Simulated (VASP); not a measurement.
# Li3Ag2 (P4/mmm) in VASP: single point with PBEsol

Aim: the single point of Li3Ag2 with PBEsol.

Everything below comes from runs of VASP 6.6.1. Logs are shortened: lines on timing, memory, paths and dates and some standing lists are left out, and cuts for length are marked.

### 1 The cell of the first run

Symmetry: P4/mmm, No. 123, tetragonal system. Conventional cell: a = 3.247 Å, b = 3.247 Å, c = 15.284 Å, α = 90.00°, β = 90.00°, γ = 90.00°. Li (site symmetry 4mm) has 4 Ag at 2.70 Å and 10 Li at 2.89 to 3.51 Å within 3.6 Å. Within 3.6 Å of Li (site symmetry 4mm) lie 8 Ag at 2.73 to 2.74 Å and 6 Li at 2.89 to 3.25 Å. Li (site symmetry 4/mmm) has 8 Ag at 2.74 Å and 6 Li at 3.00 to 3.25 Å within 3.6 Å. Li (site symmetry 4/mmm) has 12 Li at 2.89 to 3.25 Å and 2 Ag at 3.17 Å within 3.8 Å. Ag (site symmetry 4mm) has 9 Li at 2.70 to 3.17 Å and 5 Ag at 2.98 to 3.25 Å within 3.6 Å. Within 3.6 Å of Ag (site symmetry 4mm) lie 8 Li at 2.74 Å and 6 Ag at 2.98 to 3.25 Å.

### 2 Single point, PBEsol

File INCAR:

```
PREC = Accurate ; ENCUT = 520
EDIFF = 1E-6 ; ISMEAR = -1
SIGMA = 0.15 ; LREAL = False
LASPH = True ; NELM = 60
ALGO = Normal ; ISIF = 2
LWAVE = False ; LCHARG = True
GGA = PS ; LELF = True
LVHAR = True ; NBANDS = 42
```

File KPOINTS:

```
regular mesh
0
Gamma
  7 7 2
```

File POSCAR:

```
Li3Ag2
1.0
    3.2473500000      0.0000000000      0.0000000000
    0.0000000000      3.2473500000      0.0000000000
    0.0000000000      0.0000000000     15.2838610000
Li Ag
6 4
Direct
    0.5000000000      0.5000000000      0.1146770000
    0.5000000000      0.5000000000      0.3038440000
    0.5000000000      0.5000000000      0.5000000000
    0.5000000000      0.5000000000      0.6961560000
    0.5000000000      0.5000000000      0.8853230000
    0.0000000000      0.0000000000      0.0000000000
    0.0000000000      0.0000000000      0.2071870000
    0.0000000000      0.0000000000      0.4020780000
    0.0000000000      0.0000000000      0.5979220000
    0.0000000000      0.0000000000      0.7928130000
```

Potentials or basis: VASP PAW PBE potentials, release 64 (Li_sv, Ag).

The run is started by

```
cat potpaw_PBE.64/Li_sv/POTCAR potpaw_PBE.64/Ag/POTCAR > POTCAR
mpirun -np 1 vasp_std > vasp.out
```

OUTCAR:

```text
PREC = Accurate
   ENCUT = 520
   EDIFF = 1E-6
   ISMEAR = -1
   LREAL = False
   LASPH = True
   NELM = 60
   ISIF = 2
   GGA = PS

 ion  position               nearest neighbor table
   1  0.500  0.500  0.115-   7 2.70   7 2.70   7 2.70   7 2.70
   2  0.500  0.500  0.304-   7 2.73   7 2.73   7 2.73   7 2.73   8 2.74   8 2.74   8 2.74   8 2.74

   3  0.500  0.500  0.500-   8 2.74   9 2.74   8 2.74   9 2.74   8 2.74   9 2.74   8 2.74   9 2.74

   4  0.500  0.500  0.696-  10 2.73  10 2.73  10 2.73  10 2.73   9 2.74   9 2.74   9 2.74   9 2.74

   5  0.500  0.500  0.885-  10 2.70  10 2.70  10 2.70  10 2.70
   6  0.000  0.000  0.000-
   7  0.000  0.000  0.207-   1 2.70   1 2.70   1 2.70   1 2.70   2 2.73   2 2.73   2 2.73   2 2.73
                             8 2.98
   8  0.000  0.000  0.402-   3 2.74   3 2.74   3 2.74   3 2.74   2 2.74   2 2.74   2 2.74   2 2.74
                             7 2.98   9 2.99
   9  0.000  0.000  0.598-   3 2.74   3 2.74   3 2.74   3 2.74   4 2.74   4 2.74   4 2.74   4 2.74
                            10 2.98   8 2.99
  10  0.000  0.000  0.793-   5 2.70   5 2.70   5 2.70   5 2.70   4 2.73   4 2.73   4 2.73   4 2.73
                             9 2.98

  LATTYP: Found a simple tetragonal cell.
 ALAT       =     3.2473500000
 C/A-ratio  =     4.7065641215

  Lattice vectors:

 A1 = (   3.2473500000,   0.0000000000,   0.0000000000)
 A2 = (   0.0000000000,   3.2473500000,   0.0000000000)
 A3 = (   0.0000000000,   0.0000000000,  15.2838610000)

Analysis of symmetry for initial positions (statically):
=====================================================================
 Subroutine PRICEL returns:
 Original cell was already a primitive cell.

 Routine SETGRP: Setting up the symmetry group for a
 simple tetragonal supercell.

 Subroutine GETGRP returns: Found 16 space group operations
 (whereof 16 operations were pure point group operations)
 out of a pool of 16 trial point group operations.

The static configuration has the point symmetry D_4h.

Analysis of symmetry for dynamics (positions and initial velocities):
=====================================================================
 Subroutine PRICEL returns:
 Original cell was already a primitive cell.

 Routine SETGRP: Setting up the symmetry group for a
 simple tetragonal supercell.

 Subroutine GETGRP returns: Found 16 space group operations
 (whereof 16 operations were pure point group operations)
 out of a pool of 16 trial point group operations.

The dynamic configuration has the point symmetry D_4h.

 Subroutine INISYM returns: Found 16 space group operations
 (whereof 16 operations are pure point group operations),
 and found     1 'primitive' translations

----------------------------------------------------------------------------------------

                                     Primitive cell

  volume of cell :     161.1726

  direct lattice vectors                    reciprocal lattice vectors
     3.247350000  0.000000000  0.000000000     0.307943400  0.000000000  0.000000000
     0.000000000  3.247350000  0.000000000     0.000000000  0.307943400  0.000000000
     0.000000000  0.000000000 15.283861000     0.000000000  0.000000000  0.065428493

  length of vectors
     3.247350000  3.247350000 15.283861000     0.307943400  0.307943400  0.065428493

  position of ions in fractional coordinates (direct lattice)
     0.500000000  0.500000000  0.114677000
     0.500000000  0.500000000  0.303844000
     0.500000000  0.500000000  0.500000000
     0.500000000  0.500000000  0.696156000
     0.500000000  0.500000000  0.885323000
     0.000000000  0.000000000  0.000000000
     0.000000000  0.000000000  0.207187000
     0.000000000  0.000000000  0.402078000
     0.000000000  0.000000000  0.597922000
     0.000000000  0.000000000  0.792813000

  ion indices of the primitive-cell ions
   primitive index   ion index
                 1           1
                 2           2
                 3           3
                 4           4
                 5           5
                 6           6
                 7           7
                 8           8
                 9           9
                10          10

----------------------------------------------------------------------------------------

 KPOINTS: regular mesh

Automatic generation of k-mesh.
 Grid dimensions read from file:
 generate k-points for:    7    7    2

 Generating k-lattice:

  Cartesian coordinates                     Fractional coordinates (reciprocal lattice)
     0.043991914  0.000000000  0.000000000     0.142857143  0.000000000  0.000000000
     0.000000000  0.043991914  0.000000000     0.000000000  0.142857143  0.000000000
     0.000000000  0.000000000  0.032714247     0.000000000  0.000000000  0.500000000

  Length of vectors
     0.043991914  0.043991914  0.032714247

  Shift w.r.t. Gamma in fractional coordinates (k-lattice)
     0.000000000  0.000000000  0.000000000

 Subroutine IBZKPT returns following result:
 ===========================================

 Found     20 irreducible k-points:

 Following reciprocal coordinates:
            Coordinates               Weight
  0.000000  0.000000  0.000000      1.000000
  0.142857  0.000000  0.000000      4.000000
  0.285714  0.000000  0.000000      4.000000
  0.428571  0.000000  0.000000      4.000000
  0.142857  0.142857  0.000000      4.000000
  0.285714  0.142857  0.000000      8.000000
[... 12 lines left out ...]
  0.428571  0.285714  0.500000      8.000000
  0.428571  0.428571  0.500000      4.000000
   k-points           NKPTS =     20   k-points in BZ     NKDIM =     20   number of bands    NBANDS=     42
   number of dos      NEDOS =    301   number of ions     NIONS =     10
   total plane-waves  NPLWV =  69120
   dimension x,y,z NGX =    24 NGY =   24 NGZ =  120
   dimension x,y,z NGXF=    48 NGYF=   48 NGZF=  240
   ions per type =               6   4
   NGX,Y,Z   is equivalent  to a cutoff of  12.29, 12.29, 13.05 a.u.
   NGXF,Y,Z  is equivalent  to a cutoff of  24.57, 24.57, 26.11 a.u.
 SYSTEM =  unknown system
   PREC   = accura    normal or accurate (medium, high low for compatibility)
   ISTART =      0    job   : 0-new  1-cont  2-samecut
   ICHARG =      2    charge: 1-file 2-atom 10-const
   ISPIN  =      1    spin polarized calculation?
   LNONCOLLINEAR =      F non collinear calculations
   LSORBIT =      F    spin-orbit coupling
   LASPH  =      T    aspherical Exc in radial PAW
   ENCUT  =  520.0 eV  38.22 Ry    6.18 a.u.   6.04  6.04 28.42*2*pi/ulx,y,z
   NELM   =     60;   NELMIN=  2; NELMDL= -5     # of ELM steps
   EDIFF  = 0.1E-05   stopping-criterion for ELM
   LREAL  =      F    real-space projection
   EDIFFG = 0.1E-04   stopping-criterion for IOM
   NSW    =      0    number of steps for IOM
   IBRION =     -1    ionic relax: 0-MD 1-quasi-New 2-CG
   NFREE  =      0    steps in history (QN), initial steepest desc. (CG)
   ISIF   =      2    stress and relaxation
   ISYM   =      2    0-nonsym 1-usesym 2-fastsym
   POTIM  = 0.5000    time-step for ionic-motion
   TEBEG  =    0.0;   TEEND  =   0.0 temperature during run
   PSTRESS=    0.0 pullay stress
   NELECT =      62.0000    total number of electrons
   NUPDOWN=      -1.0000    fix difference up-down
   EMIN   =  10.00;   EMAX   =-10.00  energy-range for DOS
   EFERMI =   0.00;   METHOD = LEGACY
   ISMEAR =    -1;   SIGMA  =   0.15  broadening in eV -4-tet -1-fermi 0-gaus
   EFERMI_NEDOS =   21; number of points for ismear=-14 and -15
   IALGO  =     38    algorithm
   IMIX   =      4    mixing-type and parameters
     AMIX     =   0.40;   BMIX     =  1.00
     AMIX_MAG =   1.60;   BMIX_MAG =  1.00
  volume/ion in A,a.u.               =      16.12       108.76
  Fermi-wavevector in a.u.,A,eV,Ry     =   1.190625  2.249955 19.287452  1.417588
  Thomas-Fermi vector in A             =   2.326705
   LORBIT       =      0    0 simple, 1 ext, 2 COOP (PROOUT), +10 PAW based schemes
   GGA     = PS    functional components
   LHFCALC =     F    Hartree Fock is set to
   AEXX    =    0.0000 exact exchange contribution
   IVDW    =     0    specifies the selected vdW correction
   LEPSILON=     F    determine dielectric tensor
   LRPA    =     F    only Hartree local field effects (RPA)
 non-spin polarized calculation
  energy-cutoff  :      520.00
  volume of cell :      161.17
 maximum number of plane-waves:      4380
   NGX = 13   NGY = 13   NGZ = 57

 number of electron      61.9999997 magnetization

 Free energy of the ion-electron system (eV)
  ---------------------------------------------------
  ext. energy  EPLUGINS =         0.00000000
  ---------------------------------------------------
  free energy    TOTEN  =       -26.60871429 eV

  energy without entropy =      -26.35831886  energy(sigma->0) =      -26.48351657

 E-fermi :   4.2547     XC(G=0):  -9.7194

 val. band max:        4.1024870557   @ k =   0.4286   0.0000   0.0000
 cond. band min:       4.3079421881   @ k =   0.4286   0.2857   0.0000
 fundamental gap:      0.2054551324
 Fermi energy:         4.2546543510

 k-point     1 :       0.0000    0.0000    0.0000
  band No.  band energies     occupation
      1     -41.5133      2.00000
      2     -41.0734      2.00000
      3     -41.0733      2.00000
      4     -40.8389      2.00000
      5     -40.8287      2.00000
      6     -40.8276      2.00000
[... 34 lines left out ...]
     41      11.3905      0.00000
     42      12.2711      0.00000

 k-point     2 :       0.1429    0.0000    0.0000
  band No.  band energies     occupation
      1     -41.5125      2.00000
      2     -41.0728      2.00000
      3     -41.0727      2.00000
      4     -40.8382      2.00000
      5     -40.8280      2.00000
      6     -40.8270      2.00000
[... 799 lines left out ...]
     41       9.6892      0.00000
     42      10.3439      0.00000

 k-point    20 :       0.4286    0.4286    0.5000
  band No.  band energies     occupation
      1     -41.5065      2.00000
      2     -41.0674      2.00000
      3     -41.0667      2.00000
      4     -40.8319      2.00000
      5     -40.8218      2.00000
      6     -40.8208      2.00000
[... 34 lines left out ...]
     41       8.7234      0.00000
     42       9.1254      0.00000

------------------------ aborting loop because EDIFF is reached ----------------------------------------

  FORCE on cell =-STRESS in cart. coord.  units (eV):
  Direction    XX          YY          ZZ          XY          YZ          ZX
  --------------------------------------------------------------------------------------
  -------------------------------------------------------------------------------------
  Total       -0.9244074     -0.9244074     -0.7628574      0.0000000      0.0000000      0.0000000
  in kB       -9.1893061     -9.1893061     -7.5833771      0.0000000      0.0000000      0.0000000
  external PRESSURE =      -8.6539965 kB  Pullay stress =       0.0000000 kB

 VOLUME and BASIS-vectors are now :
 -----------------------------------------------------------------------------
  energy-cutoff  :      520.00
  volume of cell :      161.17
      direct lattice vectors                 reciprocal lattice vectors
     3.247350000  0.000000000  0.000000000     0.307943400  0.000000000  0.000000000
     0.000000000  3.247350000  0.000000000     0.000000000  0.307943400  0.000000000
     0.000000000  0.000000000 15.283861000     0.000000000  0.000000000  0.065428493

 POSITION                                       TOTAL-FORCE (eV/Angst)
 -----------------------------------------------------------------------------------
      1.62367      1.62367      1.75271         0.000000      0.000000      0.007651
      1.62367      1.62367      4.64391         0.000000     -0.000000      0.053027
      1.62367      1.62367      7.64193         0.000000     -0.000000     -0.000000
      1.62367      1.62367     10.63995         0.000000     -0.000000     -0.053027
      1.62367      1.62367     13.53115        -0.000000      0.000000     -0.007651
      0.00000      0.00000      0.00000         0.000000     -0.000000     -0.000000
      0.00000      0.00000      3.16662         0.000000     -0.000000      0.053756
      0.00000      0.00000      6.14530        -0.000000     -0.000000      0.001482
      0.00000      0.00000      9.13856         0.000000     -0.000000     -0.001482
      0.00000      0.00000     12.11724        -0.000000     -0.000000     -0.053756
 -----------------------------------------------------------------------------------
    total drift:                                0.000000     -0.000000      0.000000

  FREE ENERGIE OF THE ION-ELECTRON SYSTEM (eV)
  ---------------------------------------------------
  free  energy   TOTEN  =       -26.6087142877 eV

  energy  without entropy=      -26.3583188561  energy(sigma->0) =      -26.48351657
```

It used 260 s of CPU time on 1 thread of AMD EPYC 7R13 Processor (Zen 3), with other jobs on the host.

What came out:

| Property | Result |
| --- | --- |
| Free energy | -26.6087 eV |
| Largest force | 0.054 eV/Å |
| Band gap on the k mesh | zero (band 31 reaches 5.16 eV, above the bottom of band 32 at 3.16 eV) |

Forces in eV/Å, atoms in the order of the input:
```
Li   0.000  0.000  0.008
Li   0.000  0.000  0.053
Li   0.000  0.000  0.000
Li   0.000  0.000 -0.053
Li   0.000  0.000 -0.008
Li   0.000  0.000  0.000
Ag   0.000  0.000  0.054
Ag   0.000  0.000  0.001
Ag   0.000  0.000 -0.001
Ag   0.000  0.000 -0.054
```

Caveat: the cutoff is under 1.25 times the usual one of these potentials, so pressure, stress and relaxed cells hold a basis-set (Pulay) error; the PAW data sets were made with another functional, which shifts forces and pressure a little.
